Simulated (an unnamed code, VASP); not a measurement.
# TlBr: VASP beside the unnamed code

One calculation is typed for both programs; each brings its own data sets. How far apart do they land? The cell is taken from a series of runs on this material, whose earlier steps may have relaxed, scaled, displaced or heated it; both programs get it as it stands.

Main program and level: unnamed code; plane waves, with VASP 6.6.1 beside it; PBE.

### 1. The structure

It takes space group Pm-3m (No. 221, cubic). Conventional cell: a = 4.019 Å, b = 4.019 Å, c = 4.019 Å, α = 90.00°, β = 90.00°, γ = 90.00°. Nearest to Tl lie 8 Br at 3.48 Å. Br has 8 Tl at 3.48 Å nearest. Farther neighbours and most contacts between anions are not listed.

### 2. The unnamed code: single point, PBE

The unnamed code runs on its default PAW (the set named soft_2) files.

A single point takes one fixed geometry, so differences don't come from the geometry; what else differs is listed under the comparison.

input.yaml

```yaml
crystal:
  lattice:
    - [4.0194085035, 0.0, 0.0]
    - [0.0, 4.0194085035, 0.0]
    - [0.0, 0.0, 4.0194085035]
  atoms:
    - { symbol: Tl, position: [0.0, 0.0, 0.0] }
    - { symbol: Br, position: [0.5, 0.5, 0.5] }
kpoints:
  mp_grid: { grid: [6, 6, 6] }
scf:
  occupations: { method: fixed }
hamiltonian:
  xc: pbe
  pseudopotentials: { kind: paw }
output:
  optics:
    e_range: [0, 20]
    de: 0.05
    sigma: 0.15
    nscf_kmesh: { grid: [8, 8, 8] }
    bands: { spectra_wanted_up_to: 20 }
```

Command:

```sh
> dft run input.yaml --threads 4 --pin off --max-ram 8192MiB --backend cpu --events-out ev --progress --plain --runs-dir out
```

Numbers of over 12 decimals in the logs are rounded to 6 here.

The log of the run:

```text
Engine: dft, aarch64-unknown-linux-gnu
Pseudopotentials: kind: paw
Pseudopotential: Tl, paw, valence charge 13, recommended cutoff 420 eV (normal), Tl.paw
Pseudopotential: Br, paw, valence charge 7, recommended cutoff 420 eV (normal), Br.paw
Functional definition: PBE
  parameter kappa = 0.804
  parameter beta = 0.066725
  exchange = pbe_x(kappa = kappa, mu = beta*pi^2/3)
  correlation = pbe_c(beta = beta)
Crystal: 2 atoms, lattice volume = 64.936 Å³
Basis set: ecut = 420 eV, 1309 PW (Γ)
Bands: 14, of which v1, the nominal top of the filled ones, is band 10 counted from 1 (9 counted from 0)
Symmetry: 48 space group operations
Space group: Pm-3m (ITA 221), of the structure as read, at distance tolerance 4.0e-5 Å
k-points: 20 of 216
Non-local potential: Tl, projectors of the file, l = 0: 2, l = 1: 2, l = 2: 2, l = 3: 1
Non-local potential: Br, projectors of the file, l = 0: 2, l = 1: 2, l = 2: 2
PAW form: soft (Blöchl's): semilocal exchange-correlation on the pseudo side does not see the compensation charge
PAW one-centre angular grid: Tl, 590 points (default); XC on 64 Gauss nodes
PAW one-centre angular grid: Br, 110 points (default); XC on 64 Gauss nodes
Initial density: superposition of atomic densities (neutral atoms: chi_scale 0, normalization atom), corrected by the library's trained network
Initial wavefunctions: pseudopotential atomic-orbital guess
Functional: x = pbe(κ = 0.804, μ = 0.219515), c = pbe(β = 0.066725)
SCF iter   1: F=—  HF=-14229.004433 eV  |F-HF|=—  |Δ(HF+E_count)|=         —  Δρ=6.94e-4  dr2=5.90e-4  ethr=1.77e-3  ⟨swp⟩=4.7  Hψ=1266  notcnv=0  defer=33
preconditioner: auto → Resta (q_TF=auto, 2.242 Å⁻¹)  ε∞=3.5  [insulator: Δε(μ)=1.927 eV  Ē_g=12.955 eV  n_scr=18 (ndim 8)  ℏωp=20.6 eV  f_vac=0.000  ε∞_Penn≈3.5]
SCF iter   2: F=—  HF=-14229.003897 eV  |F-HF|=—  |Δ(HF+E_count)|=   5.36e-4  Δρ=7.22e-4  dr2=7.23e-4  ethr=2.95e-6  ⟨swp⟩=3.6  Hψ=843  notcnv=0  defer=35
SCF iter   3: F=—  HF=-14229.003778 eV  |F-HF|=—  |Δ(HF+E_count)|=   1.19e-4  Δρ=4.81e-4  dr2=3.32e-4  ethr=2.95e-6  ⟨swp⟩=1.0  Hψ=280  notcnv=0  defer=35
SCF iter   4: F=—  HF=-14229.003711 eV  |F-HF|=—  |Δ(HF+E_count)|=   6.73e-5  Δρ=2.64e-4  dr2=9.87e-5  ethr=1.66e-6  ⟨swp⟩=1.0  Hψ=280  notcnv=0  defer=12
SCF iter   5: F=—  HF=-14229.003686 eV  |F-HF|=—  |Δ(HF+E_count)|=   2.54e-5  Δρ=1.40e-4  dr2=2.05e-5  ethr=4.94e-7  ⟨swp⟩=1.8  Hψ=315  notcnv=0  defer=5
SCF iter   6: F=—  HF=-14229.003727 eV  |F-HF|=—  |Δ(HF+E_count)|=   4.13e-5  Δρ=2.38e-4  dr2=6.61e-5  ethr=1.03e-7  ⟨swp⟩=2.0  Hψ=481  notcnv=0  defer=7  recentre
SCF iter   7: F=—  HF=-14229.003716 eV  |F-HF|=—  |Δ(HF+E_count)|=   1.10e-5  Δρ=1.43e-4  dr2=2.84e-5  ethr=1.03e-7  ⟨swp⟩=2.2  Hψ=450  notcnv=0  defer=1
SCF iter   8: F=—  HF=-14229.003715 eV  |F-HF|=—  |Δ(HF+E_count)|=   1.12e-6  Δρ=1.31e-4  dr2=2.47e-5  ethr=1.03e-7  ⟨swp⟩=1.0  Hψ=280  notcnv=0
SCF iter   9: F=—  HF=-14229.003712 eV  |F-HF|=—  |Δ(HF+E_count)|=   2.97e-6  Δρ=1.02e-4  dr2=1.51e-5  ethr=1.03e-7  ⟨swp⟩=1.0  Hψ=280  notcnv=0
SCF iter  10: F=—  HF=-14229.003713 eV  |F-HF|=—  |Δ(HF+E_count)|=   7.36e-7  Δρ=1.12e-5  dr2=1.92e-7  ethr=7.56e-8  ⟨swp⟩=2.0  Hψ=352  notcnv=0
SCF iter  11: F=—  HF=-14229.003710 eV  |F-HF|=—  |Δ(HF+E_count)|=   2.85e-6  Δρ=6.53e-7  dr2=4.73e-10  ethr=9.58e-10  ⟨swp⟩=2.0  Hψ=473  notcnv=0
SCF iter  12: F=—  HF=-14229.003710 eV  |F-HF|=—  |Δ(HF+E_count)|=  3.97e-10  Δρ=1.97e-7  dr2=3.75e-11  ethr=2.36e-12  ⟨swp⟩=2.7  Hψ=506  notcnv=0
SCF iter  13: F=-14229.003710 eV  HF=-14229.003710 eV  |F-HF|=0.00e0  |Δ(HF+E_count)|=  5.46e-12  Δρ=4.23e-8  dr2=7.73e-13  ethr=1.00e-12  ⟨swp⟩=3.5  Hψ=847  notcnv=0
SCF 1 converged in 13 iterations: F = -14229.003710 eV  dr2 = 7.73e-13
  greatest PAW one-centre occupation: 0.967 electrons in one spin orbital (limit 2), on the Tl atom at site 0 (counted from 0), in its partial waves of l = 2
NSCF: frozen V_eff on 35 k-points
output.optics: what the bands over the 41 summed would add to eps1, eps2 and the energy-loss function is held between a lower and an upper bound (7 Lanczos steps). eps1, eps2 and their loss function (loss_summed_bands) are given on every row as the summed bands alone make them. Along an axis, on a row where the two bounds hold the loss function to about 1 % of the greater of itself and 0.5 % of |1/eps|, its cell (loss_completed) is given, with the completed eps1 and eps2 that it is formed of (a cell that is left empty reads nan in the table and null in the record). The two bounds hold it so along every axis on all 401 rows up to 20.000 eV. [rest of the remark cut]
SCF converged after 13 iterations
Free energy (F): -14229.003710 eV
Harris-Foulkes:  -14229.003710 eV  (|F-HF|=0.00e0)
Internal energy: -14229.003710 eV  (E = F + TS)
E sigma→0 (E₀):  -14229.003710 eV
Fermi energy:    4.760775 eV
--- Per-component energies (eV) ---
  E_band       = -47.714908
  E_kinetic    = 464.322492
  E_local      = -1242.229378  (includes V_loc(G=0)·N_el)
  E_nonlocal   = 388.074056
  E_hartree    = 434.154877
  E_xc         = -495.397695
  E_vxc        = -245.484677  (∫ρ·V_xc dr)
  E_paw        = -12408.536677  (= ΣΔE_a)
  E_vpaw       = -280.707168  (= ΣTr[D̂ρ^β])
  E_aug_tail   = 0.000033  (compensation charges beyond the density's cutoff)
  E_ewald      = -1369.391417
  E_smearing   = -0.000000  (= −TS)
  E_closure    = 0.000000  (closes the sum)
  Σ components = -14229.003710   (vs F -14229.003710, Δ=0.00e0)
--- Band table (eV; the first three rows and the last of 20) ---
  k-point 0: bands = [... 6 lower, 0.1870, 3.5815, 3.5815, 3.5815, 11.8500, 11.8500, 11.8871, 11.8871]
  k-point 1: bands = [... 6 lower, -0.0122, 3.6894, 3.6894, 3.7177, 9.9350, 11.5447, 11.5447, 12.0236]
  k-point 2: bands = [... 6 lower, -0.4056, 3.9228, 3.9228, 4.2214, 7.8238, 10.8673, 10.8673, 12.4941]
  k-point 19: bands = [... 6 lower, 2.0051, 2.9816, 2.9816, 2.9816, 7.0192, 7.0192, 7.0192, 17.3992]
```

Elapsed: 6.2 s, on 4 threads of Arm Neoverse V1, shared host; peak memory 0.57 GiB.

Reading the cycles: dr2 is the Hartree energy of the density residual (eV), the measure of convergence; HF is the Harris–Foulkes estimate of the energy, which meets the free energy F at convergence.

### 3. VASP: single point, PBE

The same cell, functional and mesh now go to VASP, with its own data sets.

Lines of VASP's logs that name or quote its potential files are left out.

INCAR

```
  PREC = Accurate
  ENCUT = 520
  EDIFF = 1E-7
  ISMEAR = 0
  SIGMA = 0.01
  LREAL = False
  LASPH = True
  NELM = 60
  ALGO = Normal
  ISIF = 2
  LWAVE = False
  LCHARG = True
  GGA = PE
  LELF = True
  LVHAR = True
  NBANDS = 17
```

POSCAR

```
TlBr
1.0
    4.0194085035      0.0000000000      0.0000000000
    0.0000000000      4.0194085035      0.0000000000
    0.0000000000      0.0000000000      4.0194085035
Tl Br
1 1
Direct
    0.0000000000      0.0000000000      0.0000000000
    0.5000000000      0.5000000000      0.5000000000
```

KPOINTS

```
regular mesh
0
Gamma
  6 6 6
```

Potentials, in the order of the species: Tl_d and Br (PBE family, release 64).

Command:

```sh
> mpirun -np 1 vasp_std > vasp.out
```

The log of the run:

```text
[banner, memory and clock lines left out]
POSCAR found type information on POSCAR TlBr
 POSCAR found :  2 types and       2 ions
 LDA part: xc-table for (Slater+PW92), standard interpolation
 POSCAR, INCAR and KPOINTS ok, starting setup
 FFT: planning ... GRIDC
 FFT: planning ... GRID_SOFT
 FFT: planning ... GRID
 WAVECAR not read
 entering main loop
N       E                     dE             d eps       ncg     rms          rms(c)
DAV:   1     0.971341894818E+02    0.97134E+02   -0.96877E+03   696   0.102E+03
DAV:   2    -0.203485307279E+01   -0.99169E+02   -0.96000E+02   854   0.217E+02
DAV:   3    -0.580753669737E+01   -0.37727E+01   -0.37646E+01   792   0.373E+01
DAV:   4    -0.582912979688E+01   -0.21593E-01   -0.21592E-01   839   0.329E+00
DAV:   5    -0.582934459278E+01   -0.21480E-03   -0.21479E-03   863   0.322E-01    0.264E+00
DAV:   6    -0.556961679764E+01    0.25973E+00   -0.39660E-01   715   0.303E+00    0.152E+00
DAV:   7    -0.554206216054E+01    0.27555E-01   -0.12762E-01   738   0.151E+00    0.841E-01
DAV:   8    -0.554271508560E+01   -0.65293E-03   -0.17850E-02   757   0.834E-01    0.178E-01
DAV:   9    -0.554237248873E+01    0.34260E-03   -0.14405E-03   746   0.195E-01    0.816E-02
DAV:  10    -0.554251833921E+01   -0.14585E-03   -0.33406E-04   743   0.905E-02    0.262E-02
DAV:  11    -0.554251639645E+01    0.19428E-05   -0.28725E-05   819   0.343E-02    0.629E-03
DAV:  12    -0.554251700178E+01   -0.60532E-06   -0.24056E-06   741   0.786E-03    0.280E-03
DAV:  13    -0.554251705104E+01   -0.49264E-07   -0.17588E-07   768   0.252E-03
   1 F= -.55425171E+01 E0= -.55425171E+01  d E =-.432219E-21
```

OUTCAR, selected parts (step 3):

```text
 ion  position               nearest neighbor table
   1  0.000  0.000  0.000-
   2  0.500  0.500  0.500-

----------------------------------------------------------------------------------------

  volume of cell :      64.9361

  direct lattice vectors                    reciprocal lattice vectors
     4.019408504  0.000000000  0.000000000     0.248792826  0.000000000  0.000000000
     0.000000000  4.019408504  0.000000000     0.000000000  0.248792826  0.000000000
     0.000000000  0.000000000  4.019408504     0.000000000  0.000000000  0.248792826

 Following reciprocal coordinates:
            Coordinates               Weight
  0.000000  0.000000  0.000000      1.000000
  0.166667  0.000000  0.000000      6.000000
  0.333333  0.000000  0.000000      6.000000
  0.500000  0.000000  0.000000      3.000000
  0.166667  0.166667  0.000000     12.000000
  0.333333  0.166667  0.000000     24.000000
  0.500000  0.166667  0.000000     12.000000
  0.333333  0.333333  0.000000     12.000000
  0.500000  0.333333  0.000000     12.000000
  0.500000  0.500000  0.000000      3.000000
  0.166667  0.166667  0.166667      8.000000
  0.333333  0.166667  0.166667     24.000000
  0.500000  0.166667  0.166667     12.000000
  0.333333  0.333333  0.166667     24.000000
  0.500000  0.333333  0.166667     24.000000
  0.500000  0.500000  0.166667      6.000000
  0.333333  0.333333  0.333333      8.000000
  0.500000  0.333333  0.333333     12.000000
  0.500000  0.500000  0.333333      6.000000
  0.500000  0.500000  0.500000      1.000000
   k-points           NKPTS =     20   k-points in BZ     NKDIM =     20   number of bands    NBANDS=     17
   number of dos      NEDOS =    301   number of ions     NIONS =      2
   total plane-waves  NPLWV =  27000
   dimension x,y,z NGX =    30 NGY =   30 NGZ =   30
   dimension x,y,z NGXF=    60 NGYF=   60 NGZF=   60
   ions per type =               1   1
   NGX,Y,Z   is equivalent  to a cutoff of  12.41, 12.41, 12.41 a.u.
   NGXF,Y,Z  is equivalent  to a cutoff of  24.82, 24.82, 24.82 a.u.
 SYSTEM =  unknown system
[...]
1     -11.2002      2.00000
      2      -7.9207      2.00000
      3      -7.8594      2.00000
      4      -7.8449      2.00000
      5      -7.8363      2.00000
      6      -7.7988      2.00000
      7      -2.3797      2.00000
      8      -0.2883      2.00000
      9       0.3576      2.00000
     10       1.4261      2.00000
     11       6.1388      0.00000
     12       7.0132      0.00000
     13       8.8306      0.00000
     14      10.5020      0.00000
     15      12.7859      0.00000
     16      13.0057      0.00000
     17      13.5582      0.00000

 k-point    10 :       0.5000    0.5000    0.0000
  band No.  band energies     occupation
      1     -11.1738      2.00000
      2      -7.9119      2.00000
      3      -7.8558      2.00000
      4      -7.8558      2.00000
      5      -7.8225      2.00000
      6      -7.7710      2.00000
      7      -1.6236      2.00000
      8      -0.6572      2.00000
      9      -0.6572      2.00000
     10       1.4477      2.00000
     11       6.9136      0.00000
     12       6.9136      0.00000
     13       9.3686      0.00000
     14       9.7840      0.00000
     15      12.3184      0.00000
     16      12.5878      0.00000
     17      12.5878      0.00000

 k-point    11 :       0.1667    0.1667    0.1667
  band No.  band energies     occupation
      1     -11.3540      2.00000
      2      -7.9286      2.00000
      3      -7.9286      2.00000
      4      -7.8414      2.00000
      5      -7.8414      2.00000
      6      -7.8302      2.00000
      7      -2.7426      2.00000
      8       0.5853      2.00000
      9       0.5853      2.00000
     10       1.8479      2.00000
     11       6.8622      0.00000
     12       7.5800      0.00000
     13       7.5800      0.00000
     14      11.1790      0.00000
     15      11.1790      0.00000
     16      14.4548      0.00000
     17      14.4751      0.00000

 k-point    12 :       0.3333    0.1667    0.1667
  band No.  band energies     occupation
      1     -11.2678      2.00000
      2      -7.9244      2.00000
      3      -7.8713      2.00000
      4      -7.8663      2.00000
      5      -7.8430      2.00000
      6      -7.8319      2.00000
      7      -2.7736      2.00000
      8       0.3204      2.00000
      9       0.8781      2.00000
     10       1.6908      2.00000
     11       5.7757      0.00000
     12       6.8853      0.00000
     13       8.0652      0.00000
     14      11.0559      0.00000
     15      12.5989      0.00000
     16      13.6770      0.00000
     17      14.4234      0.00000

------------------------ aborting loop because EDIFF is reached ----------------------------------------

  FORCE on cell =-STRESS in cart. coord.  units (eV):
  Direction    XX          YY          ZZ          XY          YZ          ZX
  --------------------------------------------------------------------------------------
  augment    93.58200    93.58200    93.58200    -0.00000     0.00000     0.00000
  -------------------------------------------------------------------------------------
  Total        0.1990852      0.1990852      0.1990852     -0.0000000     -0.0000000      0.0000000
  in kB        4.9120535      4.9120535      4.9120535     -0.0000000     -0.0000000      0.0000000
  external PRESSURE =       4.9120535 kB  Pullay stress =       0.0000000 kB

 VOLUME and BASIS-vectors are now :
 -----------------------------------------------------------------------------
  energy-cutoff  :      520.00
  volume of cell :       64.94
      direct lattice vectors                 reciprocal lattice vectors
     4.019408504  0.000000000  0.000000000     0.248792826  0.000000000  0.000000000
     0.000000000  4.019408504  0.000000000     0.000000000  0.248792826  0.000000000
     0.000000000  0.000000000  4.019408504     0.000000000  0.000000000  0.248792826

 POSITION                                       TOTAL-FORCE (eV/Angst)
 -----------------------------------------------------------------------------------
      0.00000      0.00000      0.00000         0.000000      0.000000      0.000000
      2.00970      2.00970      2.00970         0.000000      0.000000      0.000000
 -----------------------------------------------------------------------------------
    total drift:                                0.000000     -0.000000     -0.000000

  FREE ENERGIE OF THE ION-ELECTRON SYSTEM (eV)
  ---------------------------------------------------
  free  energy   TOTEN  =        -5.5425170510 eV

  energy  without entropy=       -5.5425170510  energy(sigma->0) =       -5.54251705

[... 8 further parts left out ...]
```

The run ends at a pressure of 0.49 GPa.

### 4. Comparison

Known differences besides the potentials themselves: fixed occupations in the unnamed code, narrow Gaussian smearing in VASP; the cutoff is 420 eV in the unnamed code and 520 eV in VASP. Total energies have different zeros and are not compared.

Both answers:

```csv
quantity,unnamed code,VASP,difference
gap on the k mesh (eV),1.932,1.938,-0.006
```

A gap on the mesh is an upper bound, since the band edges may lie between its points; neither run holds spin-orbit coupling, which can move the band edges of a compound of Tl.

### 5. Summary of results

| Property | Result |
| --- | --- |
| difference in gap on the k mesh (single point, PBE) | -0.0063 eV |

In words: The difference in gap on the k mesh is -0.0063 eV (single point, PBE), within the 0.08 eV picked in this series as the mark of a large difference. Such differences can come from data sets, numerical settings and the points named under the comparisons, not from the functional's error against experiment.

[Lines on the potential files, build, host, timing and source positions are cut from VASP's logs without a mark.]

[Logs are printed without paths, hosts, clocks, repeated set-up lines and the standing remarks that a program may print on its own settings, such as how far it seeks lower states.]

[Hosts, paths, dates, database ids (printed as entryN), source tags and the programs' standing remarks are cut or masked in the printed files.]

[VASP runs that did not converge can be left out without a line of their own.]
